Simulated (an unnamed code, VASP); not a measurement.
**Cross-check of PmTe between VASP and the unnamed code**

Wanted: the spread between two codes on one cell, functional and k mesh. The cell is invented: As first built, before any earlier steps moved the atoms (in the runner's words): it takes the PmS structure with some of its atoms replaced by other elements, volume scaled by an estimate. It may not be a known or stable phase. The cell is taken from a series of VASP runs on this material, whose earlier steps may have relaxed, scaled or displaced it; both programs get it as it stands.

Main program and level: unnamed code; plane waves, with VASP 6.6.1 beside it; band structure at HSE06.

In doubt: where a d or f shell is part filled, a hybrid can land on a higher state, so the values of those runs are not to be relied on; a part-filled 4f shell, where there is one, can sit in one of many states, so energies may not be the lowest and differences between runs may mislead; derivatives with an open 4f shell can jump between states, which bears on forces and vibrations.

### 1. Starting point

The structure is cubic, space group Fm-3m (No. 225). The conventional cell has a = 6.455 Å, b = 6.455 Å, c = 6.455 Å, α = 90.00°, β = 90.00°, γ = 90.00°. Nearest to Pm lie 6 Te at 3.23 Å. Nearest to Te lie 6 Pm at 3.23 Å. As first built, before any earlier steps moved the atoms (in the runner's words): sites of the PmS structure (space group 225) filled with other elements, volume scaled by an estimate. Farther neighbours and most contacts between anions are not listed.

Coordinates:

```cif
data_structure
_symmetry_space_group_name_H-M 'P 1'
_symmetry_Int_Tables_number 1
_cell_length_a 4.5644
_cell_length_b 4.5644
_cell_length_c 4.5644
_cell_angle_alpha 60.000
_cell_angle_beta 60.000
_cell_angle_gamma 60.000
_cell_volume 67.24
loop_
_atom_site_label
_atom_site_type_symbol
_atom_site_fract_x
_atom_site_fract_y
_atom_site_fract_z
_atom_site_occupancy
Pm1 Pm 0.00000 0.00000 0.00000 1
Te2 Te 0.50000 0.50000 0.50000 1
```

### 2. VASP: band structure, HSE06

With cell and atoms fixed, the geometry can't cause a difference; cores, projectors, grids and the points listed under the comparison can.

Lines of VASP's logs that name or quote its potential files are left out.

The run reads the wave functions of an earlier VASP run, which isn't shown here.

INCAR reads:

```
SYSTEM = PmTe
PREC = Accurate
ENCUT = 450
EDIFF = 1E-06
NELM = 100
ISMEAR = 0
SIGMA = 0.02
LREAL = .FALSE.
ALGO = Normal
LHFCALC = .TRUE.
AEXX = 0.25
GGA = PE
HFSCREEN = 0.2
LASPH = .TRUE.
ISPIN = 2
MAGMOM = 4 0
LMAXMIX = 6
PRECFOCK = Fast
LORBIT = 11
LWAVE = .FALSE.
LCHARG = .FALSE.
KPAR = 4
```

POSCAR reads:

```
PmTe
1.0
    0.0000000000      3.2275217430      3.2275217430
    3.2275217430      0.0000000000      3.2275217430
    3.2275217430      3.2275217430      0.0000000000
Pm Te
1 1
Direct
    0.0000000000      0.0000000000      0.0000000000
    0.5000000000      0.5000000000      0.5000000000
```

KPOINTS reads:

```
Automatic mesh
0
Gamma
4 4 4
0 0 0
```

KPOINTS_OPT reads:

```
Line mode
10
Line-mode
Reciprocal
  0.00000000   0.00000000   0.00000000 GAMMA
  0.50000000   0.00000000   0.50000000 X

  0.50000000   0.00000000   0.50000000 X
  0.50000000   0.25000000   0.75000000 W

  0.50000000   0.25000000   0.75000000 W
  0.37500000   0.37500000   0.75000000 K

  0.37500000   0.37500000   0.75000000 K
  0.00000000   0.00000000   0.00000000 GAMMA

  0.00000000   0.00000000   0.00000000 GAMMA
  0.50000000   0.50000000   0.50000000 L

  0.50000000   0.50000000   0.50000000 L
  0.62500000   0.25000000   0.62500000 U

  0.62500000   0.25000000   0.62500000 U
  0.50000000   0.25000000   0.75000000 W

  0.50000000   0.25000000   0.75000000 W
  0.50000000   0.50000000   0.50000000 L

  0.50000000   0.50000000   0.50000000 L
  0.37500000   0.37500000   0.75000000 K

  0.62500000   0.25000000   0.62500000 U
  0.50000000   0.00000000   0.50000000 X
```

Potentials, in the order of the species: Pm and Te (PBE family, release 64).

On the command line:

```bash
mpirun -np 4 vasp_std
```

Numbers of over 12 decimals in the logs are rounded to 6 here.

What it wrote:

```text
[banner, memory and clock lines left out]
running    4 mpi-ranks, on    1 nodes
 distrk:  each k-point on    1 cores,    4 groups
 distr:  one band on    1 cores,    1 groups

 POSCAR found type information on POSCAR PmTe
 POSCAR found :  2 types and       2 ions
 LDA part: xc-table for (Slater+PW92), standard interpolation
 found WAVECAR, reading the header
 POSCAR, INCAR and KPOINTS ok, starting setup
 FFT: planning ... GRIDC
 FFT: planning ... GRID_SOFT
 FFT: planning ... GRID
 reading WAVECAR
 the WAVECAR file was read successfully
 initial charge from wavefunction
 entering main loop
       N       E                     dE             d eps       ncg     rms          rms(c)
DAV:   1    -0.220335226387E+02   -0.22034E+02   -0.49948E+00   800   0.243E+01    0.993E+00
DAV:   2    -0.221249506943E+02   -0.91428E-01   -0.15626E-01   856   0.429E+00    0.634E+00
DAV:   3    -0.221291547815E+02   -0.42041E-02   -0.10312E-02   832   0.721E-01    0.383E+00
DAV:   4    -0.221433010245E+02   -0.14146E-01   -0.87140E-02   792   0.125E+00    0.229E+00
DAV:   5    -0.223579536605E+02   -0.21465E+00   -0.11693E+00   888   0.493E+00    0.142E+00
DAV:   6    -0.227058163839E+02   -0.34786E+00   -0.13954E+00   880   0.507E+00    0.954E-01
DAV:   7    -0.228145294590E+02   -0.10871E+00   -0.56100E-01   872   0.437E+00    0.189E+00
DAV:   8    -0.227886343565E+02    0.25895E-01   -0.22760E-01   728   0.917E+00    0.138E+00
DAV:   9    -0.228028270009E+02   -0.14193E-01   -0.12271E-01   920   0.399E+00    0.153E+00
DAV:  10    -0.227654386524E+02    0.37388E-01   -0.18582E-01   672   0.661E+00    0.853E-01
DAV:  11    -0.227813666708E+02   -0.15928E-01   -0.73341E-02   888   0.297E+00    0.672E-01
DAV:  12    -0.227796465916E+02    0.17201E-02   -0.30382E-02   672   0.338E+00    0.484E-01
DAV:  13    -0.227760224735E+02    0.36241E-02   -0.14848E-02   864   0.828E-01    0.262E-01
DAV:  14    -0.227778948955E+02   -0.18724E-02   -0.10125E-02   728   0.153E+00    0.183E-01
DAV:  15    -0.227778491164E+02    0.45779E-04   -0.12546E-03   920   0.290E-01    0.109E-01
DAV:  16    -0.227778548352E+02   -0.57188E-05   -0.11362E-03   744   0.518E-01    0.501E-02
DAV:  17    -0.227778390292E+02    0.15806E-04   -0.92622E-05   888   0.986E-02    0.269E-02
DAV:  18    -0.227779849884E+02   -0.14596E-03   -0.12228E-04   760   0.154E-01    0.220E-02
DAV:  19    -0.227779120730E+02    0.72915E-04   -0.10642E-05   832   0.396E-02    0.124E-02
DAV:  20    -0.227779205030E+02   -0.84300E-05   -0.14381E-05   760   0.542E-02    0.581E-03
DAV:  21    -0.227779162126E+02    0.42904E-05   -0.68112E-07   624   0.136E-02    0.307E-03
DAV:  22    -0.227779308379E+02   -0.14625E-04   -0.13934E-06   616   0.185E-02    0.200E-03
DAV:  23    -0.227779212981E+02    0.95398E-05   -0.17316E-07   600   0.864E-03    0.131E-03
DAV:  24    -0.227779220672E+02   -0.76910E-06   -0.19007E-07   568   0.709E-03
   1 F= -.22777922E+02 E0= -.22777921E+02  d E =-.218108E-05  mag=     4.7187
 Start KPOINTS_OPT (optional k-point list driver)
k-point batch [1-8\100]
       N       E                     dE             ncg
DAV:   1     0.656850716645E+03   -0.11880E+04      512
DAV:   2    -0.648941153000E+03   -0.13058E+04      600
DAV:   3    -0.903469289740E+03   -0.25453E+03      816
DAV:   4    -0.923537676408E+03   -0.20068E+02      912
DAV:   5    -0.924327315215E+03   -0.78964E+00      808
DAV:   6    -0.924383126399E+03   -0.55811E-01      968
DAV:   7    -0.924385999403E+03   -0.28730E-02      816
DAV:   8    -0.924386166476E+03   -0.16707E-03      960
DAV:   9    -0.924386177522E+03   -0.11046E-04      800
DAV:  10    -0.924386178161E+03   -0.63822E-06      632
[...]
k-point batch [97-100\100]
       N       E                     dE             ncg
DAV:   1     0.276843888590E+04   -0.22886E+04      256
DAV:   2     0.215769674093E+04   -0.61074E+03      296
DAV:   3     0.203167181739E+04   -0.12602E+03      384
DAV:   4     0.202154575294E+04   -0.10126E+02      472
DAV:   5     0.202095052934E+04   -0.59522E+00      392
DAV:   6     0.202087474273E+04   -0.75787E-01      512
DAV:   7     0.202086873351E+04   -0.60092E-02      384
DAV:   8     0.202086833929E+04   -0.39423E-03      512
DAV:   9     0.202086831984E+04   -0.19444E-04      368
DAV:  10     0.202086831913E+04   -0.70986E-06      312
```

Parts of OUTCAR (step 2):

```text
ion  position               nearest neighbor table
   1  0.000  0.000  0.000-   2 3.23   2 3.23   2 3.23   2 3.23   2 3.23   2 3.23
   2  0.500  0.500  0.500-   1 3.23   1 3.23   1 3.23   1 3.23   1 3.23   1 3.23

  LATTYP: Found a face centered cubic cell.
 ALAT       =     6.4550434860

 Subroutine GETGRP returns: Found 48 space group operations
 (whereof 48 operations were pure point group operations)

The static configuration has the point symmetry O_h .

 Found      8 irreducible k-points:

   k-points           NKPTS =      8   k-points in BZ     NKDIM =     64   number of bands    NBANDS=     16

   dimension x,y,z NGX =    32 NGY =   32 NGZ =   32
   dimension x,y,z NGXF=    64 NGYF=   64 NGZF=   64

   ENCUT  =  450.0 eV  33.07 Ry    5.75 a.u.   7.89  7.89  7.89*2*pi/ulx,y,z

   NELECT =      21.0000    total number of electrons

 k-points in reciprocal lattice and weights: Automatic mesh
   0.00000000  0.00000000  0.00000000       0.016
   0.25000000  0.00000000  0.00000000       0.125
   0.50000000  0.00000000  0.00000000       0.062
   0.25000000  0.25000000  0.00000000       0.094
   0.50000000  0.25000000  0.00000000       0.375
  -0.25000000  0.25000000  0.00000000       0.188
   0.50000000  0.50000000  0.00000000       0.047
  -0.25000000  0.50000000  0.25000000       0.094

  exchange ACFDT corr.  =         0.00000000  see jH, gK, PRB 81, 115126

 average (electrostatic) potential at core
       1 -69.6632       2 -84.2294

 E-fermi :   6.9051

 spin component 1
 k-point     1 :       0.0000    0.0000    0.0000
  band No.  band energies     occupation
    ...
      8       3.8022      1.00000
      9       3.8249      1.00000
     10       4.0976      1.00000
     11       4.2158      1.00000
     12       5.8804      1.00000
     13       7.4767      0.00000
     14       7.4885      0.00000
     15       7.4946      0.00000
     16       7.5619      0.00000

 k-point     2 :       0.2500    0.0000    0.0000
  band No.  band energies     occupation
    ...
      8       3.2649      1.00000
      9       3.7369      1.00000
     10       3.7639      1.00000
     11       3.8203      1.00000
     12       5.2047      1.00000
     13       6.9748      0.00000
     14       7.7947      0.00000
     15       8.3642      0.00000
     16       8.4173      0.00000

 k-point     3 :       0.5000    0.0000    0.0000
  band No.  band energies     occupation
    ...
      9       3.7015      1.00000
     10       3.7290      1.00000
     11       3.8206      1.00000
     12       5.0461      1.00000
     13       6.8517      0.99992
     14       8.2961      0.00000
     15       9.2856      0.00000
     16      10.2386      0.00000

 k-point     4 :       0.2500    0.2500    0.0000
  band No.  band energies     occupation
    ...
      9       3.7620      1.00000
     10       3.9222      1.00000
     11       4.0007      1.00000
     12       5.3256      1.00000
     13       6.3570      1.00000
     14       7.0569      0.00000
     15       8.4858      0.00000
     16       8.6089      0.00000

 k-point     5 :       0.5000    0.2500    0.0000
  band No.  band energies     occupation
    ...
      9       3.7271      1.00000
     10       3.7843      1.00000
     11       3.9100      1.00000
     12       5.0613      1.00000
     13       6.8490      0.99996
     14       7.3171      0.00000
     15       8.5420      0.00000
     16      10.0096      0.00000

 k-point     6 :      -0.2500    0.2500    0.0000
  band No.  band energies     occupation
    ...
      9       3.7245      1.00000
     10       3.7552      1.00000
     11       3.8449      1.00000
     12       5.0752      1.00000
     13       6.8436      0.99999
     14       8.3121      0.00000
     15       8.9262      0.00000
     16       9.1737      0.00000

  energy-cutoff  :      450.00
  volume of cell :       67.24
      direct lattice vectors                 reciprocal lattice vectors
     0.000000000  3.227521743  3.227521743    -0.154917624  0.154917624  0.154917624
     3.227521743  0.000000000  3.227521743     0.154917624 -0.154917624  0.154917624
     3.227521743  3.227521743  0.000000000     0.154917624  0.154917624 -0.154917624

 POSITION                                       TOTAL-FORCE (eV/Angst)
 -----------------------------------------------------------------------------------
      0.00000      0.00000      0.00000         0.000000      0.000000      0.000000
      3.22752      3.22752      3.22752         0.000000      0.000000      0.000000
 -----------------------------------------------------------------------------------
    total drift:                               -0.000002      0.000003     -0.000004

  FREE ENERGIE OF THE ION-ELECTRON SYSTEM (eV)
  ---------------------------------------------------
  free  energy   TOTEN  =       -22.7779220672 eV

  energy  without entropy=      -22.7779198861  energy(sigma->0) =      -22.77792098

 total charge
# of ion       s       p       d       f       tot
--------------------------------------------------
    1        2.005   5.563   0.319   4.531  12.417
    2        1.301   2.307   0.020   0.000   3.628
--------------------------------------------------
tot          3.306   7.869   0.339   4.531  16.045

 magnetization (x)
# of ion       s       p       d       f       tot
--------------------------------------------------
    1       -0.017   0.002   0.043   4.507   4.536
    2       -0.006  -0.048   0.005   0.000  -0.049
--------------------------------------------------
tot         -0.023  -0.045   0.048   4.507   4.487

[... 6 further parts left out ...]
```

[end of part 1 of 2]

[Lines on the potential files, build, host, timing and source positions are cut from VASP's logs without a mark.]

[Logs are printed without paths, hosts, clocks, repeated set-up lines and the standing remarks that a program may print on its own settings, such as how far it seeks lower states.]

[Hosts, paths, dates, database ids (printed as entryN), source tags and the programs' standing remarks are cut or masked in the printed files.]
